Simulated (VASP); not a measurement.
# Ti3Ag (P4/mmm) in VASP: a series of runs

Runs on Ti3Ag. Level: r2SCAN. Tasks: single point.

Program: VASP 6.6.1. These are calculated values, not measurements. Logs are shortened: lines on timing, memory, paths and dates and some standing lists are left out, and cuts for length are marked.

### 1 The cell of the first run

The typed cell holds 4 atoms: a = 4.082 Å, b = 4.082 Å, c = 4.079 Å, α = 90.00°, β = 90.00°, γ = 90.00°.

### 2 Single point, r2SCAN

POSCAR reads:

```
Ti3Ag
1.0
    4.0816754500      0.0000000000      0.0000000000
    0.0000000000      4.0816754500      0.0000000000
    0.0000000000      0.0000000000      4.0794224800
Ti Ag
3 1
Direct
    0.0000000000      0.5000000000      0.5000000000
    0.5000000000      0.0000000000      0.5000000000
    0.5000000000      0.5000000000      0.0000000000
    0.0000000000      0.0000000000      0.0000000000
```

INCAR.step1 reads:

```
PREC = Accurate
ENCUT = 550
ISMEAR = -1
SIGMA = 0.1
LREAL = F
LASPH = T
NELM = 120
NBANDS = 32
GGA = PE
ALGO = Normal
EDIFF = 1E-5
LWAVE = T
LCHARG = F
GGA_COMPAT = F
```

INCAR.step2 reads:

```
PREC = Accurate
ENCUT = 550
EDIFF = 1E-6
ISMEAR = -1
SIGMA = 0.1
LREAL = F
LASPH = T
NELM = 120
ALGO = Normal
ISIF = 2
LWAVE = F
LCHARG = F
METAGGA = R2SCAN
LMIXTAU = T
NBANDS = 32
ISTART = 1
GGA_COMPAT = F
```

KPOINTS reads:

```
Automatic mesh
0
Gamma
  8 8 8
```

Potentials or basis: VASP PAW PBE potentials, release 64 (Ti_sv, Ag).

On the command line:

```
$ cat potpaw_PBE.64/Ti_sv/POTCAR potpaw_PBE.64/Ag/POTCAR > POTCAR
$ cp INCAR.step1 INCAR
$ mpirun -np 1 vasp_std > vasp.out
$ cp INCAR.step2 INCAR
$ mpirun -np 1 vasp_std > vasp.out
```

OUTCAR:

```text
PREC = Accurate
   ENCUT = 550
   EDIFF = 1E-6
   ISMEAR = -1
   LREAL = F
   LASPH = T
   NELM = 120
   ISIF = 2
   METAGGA = R2SCAN
   ISTART = 1

 ion  position               nearest neighbor table
   1  0.000  0.500  0.500-   3 2.89   4 2.89   3 2.89   4 2.89   4 2.89   4 2.89   3 2.89   3 2.89
                             2 2.89   2 2.89   2 2.89   2 2.89
   2  0.500  0.000  0.500-   3 2.89   4 2.89   3 2.89   4 2.89   3 2.89   3 2.89   4 2.89   4 2.89
                             1 2.89   1 2.89   1 2.89   1 2.89
   3  0.500  0.500  0.000-   1 2.89   2 2.89   1 2.89   2 2.89   2 2.89   2 2.89   1 2.89   1 2.89
                             4 2.89   4 2.89   4 2.89   4 2.89
   4  0.000  0.000  0.000-   1 2.89   2 2.89   1 2.89   2 2.89   1 2.89   1 2.89   2 2.89   2 2.89
                             3 2.89   3 2.89   3 2.89   3 2.89

  LATTYP: Found a simple tetragonal cell.
 ALAT       =     4.0816754500
 C/A-ratio  =     0.9994480281

  Lattice vectors:

 A1 = (   4.0816754500,   0.0000000000,   0.0000000000)
 A2 = (   0.0000000000,   4.0816754500,   0.0000000000)
 A3 = (   0.0000000000,   0.0000000000,   4.0794224800)

Analysis of symmetry for initial positions (statically):
=====================================================================
 Subroutine PRICEL returns:
 Original cell was already a primitive cell.

 Routine SETGRP: Setting up the symmetry group for a
 simple tetragonal supercell.

 Subroutine GETGRP returns: Found 16 space group operations
 (whereof 16 operations were pure point group operations)
 out of a pool of 16 trial point group operations.

The static configuration has the point symmetry D_4h.

Analysis of symmetry for dynamics (positions and initial velocities):
=====================================================================
 Subroutine PRICEL returns:
 Original cell was already a primitive cell.

 Routine SETGRP: Setting up the symmetry group for a
 simple tetragonal supercell.

 Subroutine GETGRP returns: Found 16 space group operations
 (whereof 16 operations were pure point group operations)
 out of a pool of 16 trial point group operations.

The dynamic configuration has the point symmetry D_4h.

 Subroutine INISYM returns: Found 16 space group operations
 (whereof 16 operations are pure point group operations),
 and found     1 'primitive' translations

----------------------------------------------------------------------------------------

                                     Primitive cell

  volume of cell :      67.9635

  direct lattice vectors                    reciprocal lattice vectors
     4.081675450  0.000000000  0.000000000     0.244997431  0.000000000  0.000000000
     0.000000000  4.081675450  0.000000000     0.000000000  0.244997431  0.000000000
     0.000000000  0.000000000  4.079422480     0.000000000  0.000000000  0.245132738

  length of vectors
     4.081675450  4.081675450  4.079422480     0.244997431  0.244997431  0.245132738

  position of ions in fractional coordinates (direct lattice)
     0.000000000  0.500000000  0.500000000
     0.500000000  0.000000000  0.500000000
     0.500000000  0.500000000  0.000000000
     0.000000000  0.000000000  0.000000000

  ion indices of the primitive-cell ions
   primitive index   ion index
                 1           1
                 2           2
                 3           3
                 4           4

----------------------------------------------------------------------------------------

 KPOINTS: Automatic mesh

Automatic generation of k-mesh.
 Grid dimensions read from file:
 generate k-points for:    8    8    8

 Generating k-lattice:

  Cartesian coordinates                     Fractional coordinates (reciprocal lattice)
     0.030624679  0.000000000  0.000000000     0.125000000  0.000000000  0.000000000
     0.000000000  0.030624679  0.000000000     0.000000000  0.125000000  0.000000000
     0.000000000  0.000000000  0.030641592     0.000000000  0.000000000  0.125000000

  Length of vectors
     0.030624679  0.030624679  0.030641592

  Shift w.r.t. Gamma in fractional coordinates (k-lattice)
     0.000000000  0.000000000  0.000000000

 Subroutine IBZKPT returns following result:
 ===========================================

 Found     75 irreducible k-points:

 Following reciprocal coordinates:
            Coordinates               Weight
  0.000000  0.000000  0.000000      1.000000
  0.125000  0.000000  0.000000      4.000000
  0.250000  0.000000  0.000000      4.000000
  0.375000  0.000000  0.000000      4.000000
  0.500000  0.000000  0.000000      2.000000
  0.125000  0.125000  0.000000      4.000000
[... 16 lines left out ...]
  0.375000  0.125000  0.125000     16.000000
  0.500000  0.125000  0.125000      8.000000
 [... further k-points ...]
   k-points           NKPTS =     75   k-points in BZ     NKDIM =     75   number of bands    NBANDS=     32
   number of dos      NEDOS =    301   number of ions     NIONS =      4
[... 50 lines left out ...]
 maximum number of plane-waves:      2008
 NGX is ok and might be reduce to    32
   NGX = 15   NGY = 15   NGZ = 15

 number of electron      47.0000017 magnetization

 Free energy of the ion-electron system (eV)
  ---------------------------------------------------
  ext. energy  EPLUGINS =         0.00000000
  ---------------------------------------------------
  free energy    TOTEN  =       -59.85978965 eV

  energy without entropy =      -59.65439088  energy(sigma->0) =      -59.75709027

 E-fermi :   8.5460     XC(G=0): -12.7388

 val. band max:        8.5403492109   @ k =   0.3750   0.2500   0.3750
 cond. band min:       8.5490245442   @ k =   0.2500   0.1250   0.3750
 fundamental gap:      0.0086753333
 Fermi energy:         8.5459883933

 k-point     1 :       0.0000    0.0000    0.0000
  band No.  band energies     occupation
      1     -50.5872      2.00000
      2     -50.4500      2.00000
      3     -50.4487      2.00000
      4     -25.9712      2.00000
      5     -25.9712      2.00000
      6     -25.9709      2.00000
[... 24 lines left out ...]
     31      11.8369      0.00000
     32      11.8409      0.00000

 k-point     2 :       0.1250    0.0000    0.0000
  band No.  band energies     occupation
      1     -50.5825      2.00000
      2     -50.4543      2.00000
      3     -50.4489      2.00000
      4     -25.9606      2.00000
      5     -25.9604      2.00000
      6     -25.9559      2.00000
[... 24 lines left out ...]
     31      11.6857      0.00000
     32      11.8230      0.00000

 k-point     3 :       0.2500    0.0000    0.0000
  band No.  band energies     occupation
      1     -50.5695      2.00000
      2     -50.4672      2.00000
      3     -50.4488      2.00000
      4     -25.9318      2.00000
      5     -25.9317      2.00000
      6     -25.9126      2.00000
[... 24 lines left out ...]
     31      11.2436      0.00000
     32      11.6763      0.00000

 k-point     4 :       0.3750    0.0000    0.0000
  band No.  band energies     occupation
      1     -50.5518      2.00000
      2     -50.4847      2.00000
      3     -50.4486      2.00000
      4     -25.8956      2.00000
      5     -25.8956      2.00000
      6     -25.8516      2.00000
[... 24 lines left out ...]
     31      10.8183      0.00000
     32      11.2039      0.00000

 k-point     5 :       0.5000    0.0000    0.0000
  band No.  band energies     occupation
      1     -50.5407      2.00000
      2     -50.4957      2.00000
      3     -50.4485      2.00000
      4     -25.8762      2.00000
      5     -25.8761      2.00000
      6     -25.8118      2.00000
[... 584 lines left out ...]
     31      11.5923      0.00000
     32      11.8019      0.00000

 k-point    22 :       0.2500    0.1250    0.1250
  band No.  band energies     occupation
      1     -50.5614      2.00000
      2     -50.4683      2.00000
      3     -50.4554      2.00000
      4     -25.9693      2.00000
      5     -25.8938      2.00000
      6     -25.8715      2.00000
[... 24 lines left out ...]
     31      11.4613      0.00000
     32      11.6637      0.00000

 k-point    23 :       0.3750    0.1250    0.1250
  band No.  band energies     occupation
      1     -50.5447      2.00000
      2     -50.4848      2.00000
      3     -50.4553      2.00000
      4     -25.9369      2.00000
      5     -25.8599      2.00000
      6     -25.8499      2.00000
[... 24 lines left out ...]
     31      11.1474      0.00000
     32      11.3283      0.00000

 k-point    24 :       0.5000    0.1250    0.1250
  band No.  band energies     occupation
      1     -50.5339      2.00000
      2     -50.4956      2.00000
      3     -50.4552      2.00000
      4     -25.9043      2.00000
      5     -25.8658      2.00000
      6     -25.8229      2.00000
[... 24 lines left out ...]
     31      10.8594      0.00000
     32      11.1030      0.00000

 [... further k-points ...]

------------------------ aborting loop because EDIFF is reached ----------------------------------------

  FORCE on cell =-STRESS in cart. coord.  units (eV):
  Direction    XX          YY          ZZ          XY          YZ          ZX
  --------------------------------------------------------------------------------------
  -------------------------------------------------------------------------------------
  Total        0.1617870      0.1617870      0.1766274      0.0000000      0.0000000      0.0000000
  in kB        3.8139805      3.8139805      4.1638298      0.0000000      0.0000000      0.0000000
  external PRESSURE =       3.9305970 kB  Pullay stress =       0.0000000 kB

 VOLUME and BASIS-vectors are now :
 -----------------------------------------------------------------------------
  energy-cutoff  :      550.00
  volume of cell :       67.96
      direct lattice vectors                 reciprocal lattice vectors
     4.081675450  0.000000000  0.000000000     0.244997431  0.000000000  0.000000000
     0.000000000  4.081675450  0.000000000     0.000000000  0.244997431  0.000000000
     0.000000000  0.000000000  4.079422480     0.000000000  0.000000000  0.245132738

 POSITION                                       TOTAL-FORCE (eV/Angst)
 -----------------------------------------------------------------------------------
      0.00000      2.04084      2.03971         0.000000      0.000000      0.000000
      2.04084      0.00000      2.03971         0.000000      0.000000      0.000000
      2.04084      2.04084      0.00000         0.000000      0.000000      0.000000
      0.00000      0.00000      0.00000         0.000000      0.000000      0.000000
 -----------------------------------------------------------------------------------
    total drift:                                0.000000     -0.000000     -0.000000

  FREE ENERGIE OF THE ION-ELECTRON SYSTEM (eV)
  ---------------------------------------------------
  free  energy   TOTEN  =       -59.8597896513 eV

  energy  without entropy=      -59.6543908802  energy(sigma->0) =      -59.75709027
```

Run time: 14 min. Hardware: 1 thread of Oxide Virtual Turin-like, shared host; peak memory 0.26 GiB.

Results:

```yaml
Free_energy: -59.8598 eV
Pressure: 0.4 GPa
Band_gap_on_the_k_mesh: zero (an odd number of electrons rules out a gap without spin polarisation)
```

Caveat: the PAW data sets were made with another functional, which shifts forces and pressure a little.

### 3 Single point, r2SCAN

This run uses another cell than the first one, of 17.33 Å³/atom.

POSCAR reads:

```
Ti3Ag
1.0
    4.1087072100      0.0000000000      0.0000000000
    0.0000000000      4.1087072100      0.0000000000
    0.0000000000      0.0000000000      4.1064393100
Ti Ag
3 1
Direct
    0.0000000000      0.5000000000      0.5000000000
    0.5000000000      0.0000000000      0.5000000000
    0.5000000000      0.5000000000      0.0000000000
    0.0000000000      0.0000000000      0.0000000000
```

INCAR.step1 reads:

```
PREC = Accurate
ENCUT = 550
ISMEAR = -1
SIGMA = 0.1
LREAL = False
LASPH = True
NELM = 120
NBANDS = 32
GGA = PE
ALGO = Normal
EDIFF = 1E-5
LWAVE = True
LCHARG = False
GGA_COMPAT = False
```

INCAR.step2 reads:

```
PREC = Accurate
ENCUT = 550
EDIFF = 1E-6
ISMEAR = -1
SIGMA = 0.1
LREAL = False
LASPH = True
NELM = 120
ALGO = Normal
ISIF = 2
LWAVE = False
LCHARG = False
METAGGA = R2SCAN
LMIXTAU = True
NBANDS = 32
ISTART = 1
GGA_COMPAT = False
```

KPOINTS is that of step 2.

Potentials or basis: VASP PAW PBE potentials, release 64 (Ti_sv, Ag).

On the command line:

```
$ cat potpaw_PBE.64/Ti_sv/POTCAR potpaw_PBE.64/Ag/POTCAR > POTCAR
$ cp INCAR.step1 INCAR
$ mpirun -np 1 vasp_std > vasp.out
$ cp INCAR.step2 INCAR
$ mpirun -np 1 vasp_std > vasp.out
```

Run time: 16 min. Hardware: 1 thread of Oxide Virtual Turin-like, shared host; peak memory 0.26 GiB.

The run converged. Its results:

```yaml
Free_energy: -59.8533 eV
Pressure: -1.9 GPa
Band_gap_on_the_k_mesh: zero (an odd number of electrons rules out a gap without spin polarisation)
```

Levels at points of the mesh, in eV from the Fermi level:
| k point | band 20 | band 21 | band 22 | band 23 | band 24 | band 25 | band 26 | band 27 |
| --- | --- | --- | --- | --- | --- | --- | --- | --- |
| (0.00, 0.00, 0.00) | -0.55 | -0.55 | -0.55 | 0.00 | 0.00 | 2.33 | 2.33 | 2.34 |
| (0.50, 0.00, 0.00) | -1.69 | -0.69 | -0.68 | -0.63 | 0.78 | 0.78 | 0.93 | 1.25 |
| (0.50, 0.50, 0.00) | -2.58 | -1.36 | -0.71 | -0.40 | -0.02 | -0.02 | 1.06 | 1.06 |
| (0.00, 0.00, 0.50) | -1.68 | -0.69 | -0.69 | -0.63 | 0.78 | 0.78 | 0.93 | 1.26 |
| (0.50, 0.00, 0.50) | -2.58 | -1.36 | -0.72 | -0.40 | -0.02 | -0.01 | 1.06 | 1.06 |
| (0.50, 0.50, 0.50) | -1.11 | -1.11 | -0.03 | -0.03 | -0.03 | 0.51 | 0.83 | 0.84 |

Caveat: the PAW data sets were made with another functional, which shifts forces and pressure a little.

### 4 Single point, r2SCAN

This run uses another cell than the first one, of 17.67 Å³/atom.

POSCAR reads:

```
Ti3Ag
1.0
    4.1353878700      0.0000000000      0.0000000000
    0.0000000000      4.1353878700      0.0000000000
    0.0000000000      0.0000000000      4.1331052400
Ti Ag
3 1
Direct
    0.0000000000      0.5000000000      0.5000000000
    0.5000000000      0.0000000000      0.5000000000
    0.5000000000      0.5000000000      0.0000000000
    0.0000000000      0.0000000000      0.0000000000
```

INCAR.step1 reads:

```
ALGO = Normal
EDIFF = 1E-5
ENCUT = 550
GGA = PE
GGA_COMPAT = F
ISMEAR = -1
LASPH = T
LCHARG = F
LREAL = F
LWAVE = T
NBANDS = 32
NELM = 120
PREC = Accurate
SIGMA = 0.1
```

INCAR.step2 reads:

```
ALGO = Normal
EDIFF = 1E-6
ENCUT = 550
GGA_COMPAT = F
ISIF = 2
ISMEAR = -1
ISTART = 1
LASPH = T
LCHARG = F
LMIXTAU = T
LREAL = F
LWAVE = F
METAGGA = R2SCAN
NBANDS = 32
NELM = 120
PREC = Accurate
SIGMA = 0.1
```

KPOINTS reads:

```
k-points
0
Gamma
  8 8 8
```

On the command line:

```
$ cat potpaw_PBE.64/Ti_sv/POTCAR potpaw_PBE.64/Ag/POTCAR > POTCAR
$ cp INCAR.step1 INCAR
$ mpirun -np 1 vasp_std > vasp.out
$ cp INCAR.step2 INCAR
$ mpirun -np 1 vasp_std > vasp.out
```

Run time: 16 min. Hardware: 1 thread of Oxide Virtual Turin-like, shared host; peak memory 0.26 GiB.

Results (log left out):

| Property | Result |
| --- | --- |
| Free energy | -59.8281 eV |
| Pressure | -4.0 GPa |
| Band gap on the k mesh | zero (an odd number of electrons rules out a gap without spin polarisation) |

Levels at points of the mesh, in eV from the Fermi level:
```
           k point  band 21  band 22  band 23  band 24  band 25  band 26  band 27  band 28
(0.00, 0.00, 0.00)    -0.54    -0.54    -0.01    -0.01     2.27     2.27     2.28     2.31
(0.50, 0.00, 0.00)    -0.67    -0.66    -0.61     0.76     0.76     0.91     1.23     1.77
(0.50, 0.50, 0.00)    -1.37    -0.69    -0.39     0.00     0.00     1.04     1.04     1.78
(0.00, 0.00, 0.50)    -0.67    -0.67    -0.61     0.76     0.76     0.91     1.24     1.77
(0.50, 0.00, 0.50)    -1.37    -0.69    -0.39     0.00     0.00     1.03     1.04     1.78
(0.50, 0.50, 0.50)    -1.10    -0.04    -0.04    -0.04     0.46     0.82     0.82     0.82
```

Caveat: the cell stands under tension; the PAW data sets were made with another functional, which shifts forces and pressure a little.

### 5 Single point, r2SCAN

This run uses another cell than the first one, of 18.01 Å³/atom.

POSCAR reads:

```
Ti3Ag
1.0
    4.1617286300      0.0000000000      0.0000000000
    0.0000000000      4.1617286300      0.0000000000
    0.0000000000      0.0000000000      4.1594314700
Ti Ag
3 1
Direct
    0.0000000000      0.5000000000      0.5000000000
    0.5000000000      0.0000000000      0.5000000000
    0.5000000000      0.5000000000      0.0000000000
    0.0000000000      0.0000000000      0.0000000000
```

INCAR.step1 reads:

```
SYSTEM = Ti3Ag
PREC = Accurate
ENCUT = 550
ISMEAR = -1
SIGMA = 0.1
LREAL = .FALSE.
LASPH = .TRUE.
NELM = 120
NBANDS = 32
GGA = PE
ALGO = Normal
EDIFF = 1E-5
LWAVE = .TRUE.
LCHARG = .FALSE.
GGA_COMPAT = .FALSE.
```

INCAR.step2 reads:

```
SYSTEM = Ti3Ag
PREC = Accurate
ENCUT = 550
EDIFF = 1E-6
ISMEAR = -1
SIGMA = 0.1
LREAL = .FALSE.
LASPH = .TRUE.
NELM = 120
ALGO = Normal
ISIF = 2
LWAVE = .FALSE.
LCHARG = .FALSE.
METAGGA = R2SCAN
LMIXTAU = .TRUE.
NBANDS = 32
ISTART = 1
GGA_COMPAT = .FALSE.
```

KPOINTS reads:

```
Automatic mesh
0
G
  8 8 8
  0 0 0
```

On the command line:

```
$ cat potpaw_PBE.64/Ti_sv/POTCAR potpaw_PBE.64/Ag/POTCAR > POTCAR
$ cp INCAR.step1 INCAR
$ mpirun -np 1 vasp_std > vasp.out
$ cp INCAR.step2 INCAR
$ mpirun -np 1 vasp_std > vasp.out
```

It took 14 min on 1 thread of Oxide Virtual Turin-like, shared host; peak memory 0.27 GiB.

Results (log left out):

| Item | Value |
| --- | --- |
| Free energy | -59.7860 eV |
| Pressure | -5.9 GPa |
| Band gap on the k mesh | zero (an odd number of electrons rules out a gap without spin polarisation) |

Levels at points of the mesh, in eV from the Fermi level:
| k point | band 21 | band 22 | band 23 | band 24 | band 25 | band 26 |
| --- | --- | --- | --- | --- | --- | --- |
| (0.00, 0.00, 0.00) | -0.53 | -0.53 | -0.02 | -0.02 | 2.22 | 2.22 |
| (0.50, 0.00, 0.00) | -0.65 | -0.65 | -0.58 | 0.74 | 0.74 | 0.89 |
| (0.50, 0.50, 0.00) | -1.37 | -0.66 | -0.38 | 0.01 | 0.01 | 1.01 |
| (0.00, 0.00, 0.50) | -0.65 | -0.65 | -0.58 | 0.74 | 0.74 | 0.88 |
| (0.50, 0.00, 0.50) | -1.37 | -0.66 | -0.38 | 0.01 | 0.01 | 1.01 |
| (0.50, 0.50, 0.50) | -1.09 | -0.05 | -0.05 | -0.05 | 0.42 | 0.81 |

Caveat: the cell stands under tension; the PAW data sets were made with another functional, which shifts forces and pressure a little.

### 6 The runs side by side

| cell | gap on the mesh (eV) | pressure (GPa) |
| --- | --- | --- |
| a = 4.082, b = 4.082, c = 4.079 Å, 4 atoms | none | 0.4 |
| a = 4.109, b = 4.109, c = 4.106 Å, 4 atoms | none | -1.9 |
| a = 4.135, b = 4.135, c = 4.133 Å, 4 atoms | none | -4.0 |
| a = 4.162, b = 4.162, c = 4.159 Å, 4 atoms | none | -5.9 |

Alike in all rows: task single point; level r2SCAN; potentials or basis VASP PAW PBE potentials, release 64 (Ti_sv, Ag); no spin polarisation; k mesh 8 × 8 × 8; cutoff (eV) 550; smearing fermi-dirac 0.1 eV.

Caveats: the PAW data sets were made with another functional, which shifts forces and pressure a little; the cell stands under tension (at least some runs).

Total energies depend on the potentials used, so only differences within one code and one set of settings carry meaning.
